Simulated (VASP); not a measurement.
# LaGe3Ir (I4mm) in VASP: single point with PBEsol

Aim: the single point of LaGe3Ir with PBEsol.

All numbers are computed with VASP 6.6.1; they aren't measurements. Logs are shortened: lines on timing, memory, paths and dates and some standing lists are left out, and cuts for length are marked.

## Step 1: The cell of the first run

The structure is tetragonal, space group I4mm (No. 107). The conventional cell has a = 4.413 Å, b = 4.413 Å, c = 10.042 Å, α = 90.00°, β = 90.00°, γ = 90.00°. Within 4.5 Å of La (site symmetry 4mm) lie 13 Ge at 3.22 to 4.22 Å and 5 Ir at 3.42 to 3.51 Å and 4 La at 4.41 Å. Ge (site symmetry 2mm) has 2 Ir at 2.45 Å and 6 Ge at 2.71 to 3.12 Å and 2 La at 3.24 Å within 3.3 Å. Within 3.3 Å of Ge (site symmetry 4mm) lie 1 Ir at 2.39 Å and 4 Ge at 2.71 Å and 4 La at 3.22 Å. Within 3.2 Å of Ir (site symmetry 4mm) lie 5 Ge at 2.39 to 2.45 Å.

## Step 2: Single point, PBEsol

The input, INCAR:

```
ALGO = Normal ; EDIFF = 1E-6
ENCUT = 520 ; GGA = PS
ISIF = 2 ; ISMEAR = 0
LASPH = T ; LCHARG = T
LELF = T ; LREAL = F
LVHAR = T ; LWAVE = F
NBANDS = 39 ; NELM = 100
PREC = Accurate ; SIGMA = 0.1
```

The input, KPOINTS:

```
k-points
0
Gamma
  12 12 12
```

The input, POSCAR:

```
LaGe3Ir
1.0
   -2.2066379076      2.2066379076      5.0211675253
    2.2066379076     -2.2066379076      5.0211675253
    2.2066379076      2.2066379076     -5.0211675253
La Ge Ir
1 3 1
Direct
    0.5790948842      0.5790948842      0.0000000000
    0.3430103911      0.8430103911      0.5000000000
    0.8430103911      0.3430103911      0.5000000000
   -0.0001954429     -0.0001954429      0.0000000000
    0.2381172666      0.2381172666      0.0000000000
```

Potentials or basis: VASP PAW PBE potentials, release 64 (La, Ge_d, Ir).

Run with:

```bash
$ cat potpaw_PBE.64/La/POTCAR potpaw_PBE.64/Ge_d/POTCAR potpaw_PBE.64/Ir/POTCAR > POTCAR
$ mpirun -np 1 vasp_std > vasp.out
```

OUTCAR:

```text
EDIFF = 1E-6
   ENCUT = 520
   GGA = PS
   ISIF = 2
   ISMEAR = 0
   LASPH = T
   LREAL = F
   NELM = 100
   PREC = Accurate

 ion  position               nearest neighbor table
   1  0.579  0.579  0.000-   4 3.22   4 3.22   4 3.22   4 3.22   2 3.24   3 3.24   3 3.24   2 3.24
                             5 3.42   5 3.51   5 3.51   5 3.51   5 3.51
   2  0.343  0.843  0.500-   5 2.45   5 2.45   4 2.71   4 2.71   1 3.24   1 3.24
   3  0.843  0.343  0.500-   5 2.45   5 2.45   4 2.71   4 2.71   1 3.24   1 3.24
   4  1.000  1.000  0.000-   5 2.39   3 2.71   2 2.71   3 2.71   2 2.71   1 3.22   1 3.22   1 3.22
                             1 3.22
   5  0.238  0.238  0.000-   4 2.39   2 2.45   3 2.45   2 2.45   3 2.45   1 3.42   1 3.51   1 3.51
                             1 3.51   1 3.51

  LATTYP: Found a body centered tetragonal cell.
 ALAT       =     4.4132758152
 C/A-ratio  =     2.2754832173

  Lattice vectors:

 A1 = (  -2.2066379076,   2.2066379076,   5.0211675253)
 A2 = (   2.2066379076,  -2.2066379076,   5.0211675253)
 A3 = (   2.2066379076,   2.2066379076,  -5.0211675253)

Analysis of symmetry for initial positions (statically):
=====================================================================
 Subroutine PRICEL returns:
 Original cell was already a primitive cell.

 Routine SETGRP: Setting up the symmetry group for a
 body centered tetragonal supercell.

 Subroutine GETGRP returns: Found  8 space group operations
 (whereof  8 operations were pure point group operations)
 out of a pool of 16 trial point group operations.

The static configuration has the point symmetry C_4v.

Analysis of symmetry for dynamics (positions and initial velocities):
=====================================================================
 Subroutine PRICEL returns:
 Original cell was already a primitive cell.

 Routine SETGRP: Setting up the symmetry group for a
 body centered tetragonal supercell.

 Subroutine GETGRP returns: Found  8 space group operations
 (whereof  8 operations were pure point group operations)
 out of a pool of 16 trial point group operations.

The dynamic configuration has the point symmetry C_4v.

 Subroutine INISYM returns: Found  8 space group operations
 (whereof  8 operations are pure point group operations),
 and found     1 'primitive' translations

[... 98 lines left out ...]
   ENCUT  =  520.0 eV  38.22 Ry    6.18 a.u.  10.99 10.99 10.99*2*pi/ulx,y,z
   NELM   =    100;   NELMIN=  2; NELMDL= -5     # of ELM steps
   EDIFF  = 0.1E-05   stopping-criterion for ELM
   LREAL  =      F    real-space projection
   EDIFFG = 0.1E-04   stopping-criterion for IOM
   NSW    =      0    number of steps for IOM
   IBRION =     -1    ionic relax: 0-MD 1-quasi-New 2-CG
   NFREE  =      0    steps in history (QN), initial steepest desc. (CG)
   ISIF   =      2    stress and relaxation
   ISYM   =      2    0-nonsym 1-usesym 2-fastsym
   POTIM  = 0.5000    time-step for ionic-motion
   TEBEG  =    0.0;   TEEND  =   0.0 temperature during run
   PSTRESS=    0.0 pullay stress
   NELECT =      62.0000    total number of electrons
   NUPDOWN=      -1.0000    fix difference up-down
   EMIN   =  10.00;   EMAX   =-10.00  energy-range for DOS
   EFERMI =   0.00;   METHOD = LEGACY
   ISMEAR =     0;   SIGMA  =   0.10  broadening in eV -4-tet -1-fermi 0-gaus
   EFERMI_NEDOS =   21; number of points for ismear=-14 and -15
   IALGO  =     38    algorithm
   IMIX   =      4    mixing-type and parameters
     AMIX     =   0.40;   BMIX     =  1.00
     AMIX_MAG =   1.60;   BMIX_MAG =  1.00
  volume/ion in A,a.u.               =      19.56       131.99
  Fermi-wavevector in a.u.,A,eV,Ry     =   1.406360  2.657635 26.910254  1.977848
  Thomas-Fermi vector in A             =   2.528728
   LORBIT       =      0    0 simple, 1 ext, 2 COOP (PROOUT), +10 PAW based schemes
   GGA     = PS    functional components
   LHFCALC =     F    Hartree Fock is set to
   AEXX    =    0.0000 exact exchange contribution
   IVDW    =     0    specifies the selected vdW correction
   LEPSILON=     F    determine dielectric tensor
   LRPA    =     F    only Hartree local field effects (RPA)
 non-spin polarized calculation
 Gauss-broadening in eV      SIGMA  =   0.10
  energy-cutoff  :      520.00
  volume of cell :       97.80
 maximum number of plane-waves:      2670
 NGX is ok and might be reduce to    48
   NGX = 21   NGY = 21   NGZ = 21

 number of electron      61.9999996 magnetization

 Free energy of the ion-electron system (eV)
  ---------------------------------------------------
  ext. energy  EPLUGINS =         0.00000000
  ---------------------------------------------------
  free energy    TOTEN  =       -33.83799939 eV

  energy without entropy =      -33.83034281  energy(sigma->0) =      -33.83417110

 E-fermi :   8.4319     XC(G=0): -11.6413

 val. band max:        8.4119514379   @ k =  -0.1667  -0.3333   0.1667
 cond. band min:       8.4324783788   @ k =  -0.2500  -0.4167   0.1667
 fundamental gap:      0.0205269409
 Fermi energy:         8.4318739603

 k-point     1 :       0.0000    0.0000    0.0000
  band No.  band energies     occupation
      1     -24.2662      2.00000
      2     -16.2182      2.00000
      3     -16.2022      2.00000
      4     -16.1783      2.00000
      5     -16.1783      2.00000
      6     -16.1747      2.00000
[... 997 lines left out ...]
     38      10.6463      0.00000
     39      10.7399      0.00000

 [... further k-points ...]

------------------------ aborting loop because EDIFF is reached ----------------------------------------

  FORCE on cell =-STRESS in cart. coord.  units (eV):
  Direction    XX          YY          ZZ          XY          YZ          ZX
  --------------------------------------------------------------------------------------
  -------------------------------------------------------------------------------------
  Total        0.0610258      0.0610258      0.0475717      0.0000000      0.0000000      0.0000000
  in kB        0.9997629      0.9997629      0.7793504      0.0000000      0.0000000      0.0000000
  external PRESSURE =       0.9262921 kB  Pullay stress =       0.0000000 kB

 VOLUME and BASIS-vectors are now :
 -----------------------------------------------------------------------------
  energy-cutoff  :      520.00
  volume of cell :       97.80
      direct lattice vectors                 reciprocal lattice vectors
    -2.206637908  2.206637908  5.021167525     0.000000000  0.226589056  0.099578434
     2.206637908 -2.206637908  5.021167525     0.226589056  0.000000000  0.099578434
     2.206637908  2.206637908 -5.021167525     0.226589056  0.226589056  0.000000000

 POSITION                                       TOTAL-FORCE (eV/Angst)
 -----------------------------------------------------------------------------------
      0.00000      0.00000      5.81546         0.000000      0.000000      0.002430
      2.20664      0.00000      3.44463         0.000000      0.000000      0.009779
      0.00000      2.20664      3.44463        -0.000000     -0.000000      0.009779
      0.00000      0.00000     10.04037         0.000000      0.000000     -0.003229
      0.00000      0.00000      2.39125        -0.000000     -0.000000     -0.018758
 -----------------------------------------------------------------------------------
    total drift:                                0.000001      0.000001      0.000062

  FREE ENERGIE OF THE ION-ELECTRON SYSTEM (eV)
  ---------------------------------------------------
  free  energy   TOTEN  =       -33.8379993914 eV

  energy  without entropy=      -33.8303428134  energy(sigma->0) =      -33.83417110
```

stdout:

```text
POSCAR found type information on POSCAR LaGeIr
 POSCAR found :  3 types and       5 ions
 scaLAPACK will be used
 -----------------------------------------------------------------------------
|                                                                             |
|                                                                             |
|     You enforced a specific xc type in the INCAR file but a different       |
|     I HOPE YOU KNOW WHAT YOU ARE DOING!                                     |
|                                                                             |
 -----------------------------------------------------------------------------

 LDA part: xc-table for (Slater+PW92), standard interpolation
 POSCAR, INCAR and KPOINTS ok, starting setup
 FFT: planning ... GRIDC
 FFT: planning ... GRID_SOFT
 FFT: planning ... GRID
 WAVECAR not read
 entering main loop
```

It took 18 min on 1 thread of Intel Xeon Platinum 8259CL at 2.50GHz (Skylake/Cascade Lake), shared host; peak memory 0.81 GiB.

Results:

- Free energy: -33.8380 eV
- Pressure: 0.1 GPa
- Largest force: 0.019 eV/Å
- Band gap on the k mesh: zero (bands 31 and 32 overlap by 1.71 eV)

Forces in eV/Å, atoms in the order of the input:
```
La   0.000  0.000  0.002
Ge   0.000  0.000  0.010
Ge   0.000  0.000  0.010
Ge   0.000  0.000 -0.003
Ir   0.000  0.000 -0.019
```

Levels at points of the mesh, in eV from the Fermi level:
```csv
k point,band 27,band 28,band 29,band 30,band 31,band 32,band 33,band 34,band 35,band 36
"(0.00, 0.00, 0.00)",-2.84,-2.70,-1.52,-1.52,-0.03,-0.03,1.26,1.36,2.02,2.07
"(0.50, 0.00, 0.00)",-3.15,-2.65,-2.08,-1.32,-0.56,0.20,1.33,1.92,1.95,2.05
"(0.50, 0.50, 0.00)",-2.99,-2.93,-2.81,-1.88,-1.72,1.76,1.80,1.99,2.09,2.12
"(0.50, 0.50, 0.50)",-2.50,-2.50,-2.24,-0.28,0.81,0.81,0.96,1.39,1.96,2.00
```

Caveat: the PAW data sets were made with another functional, which shifts forces and pressure a little; spin-orbit coupling is left out, which moves the levels of the heavy elements.
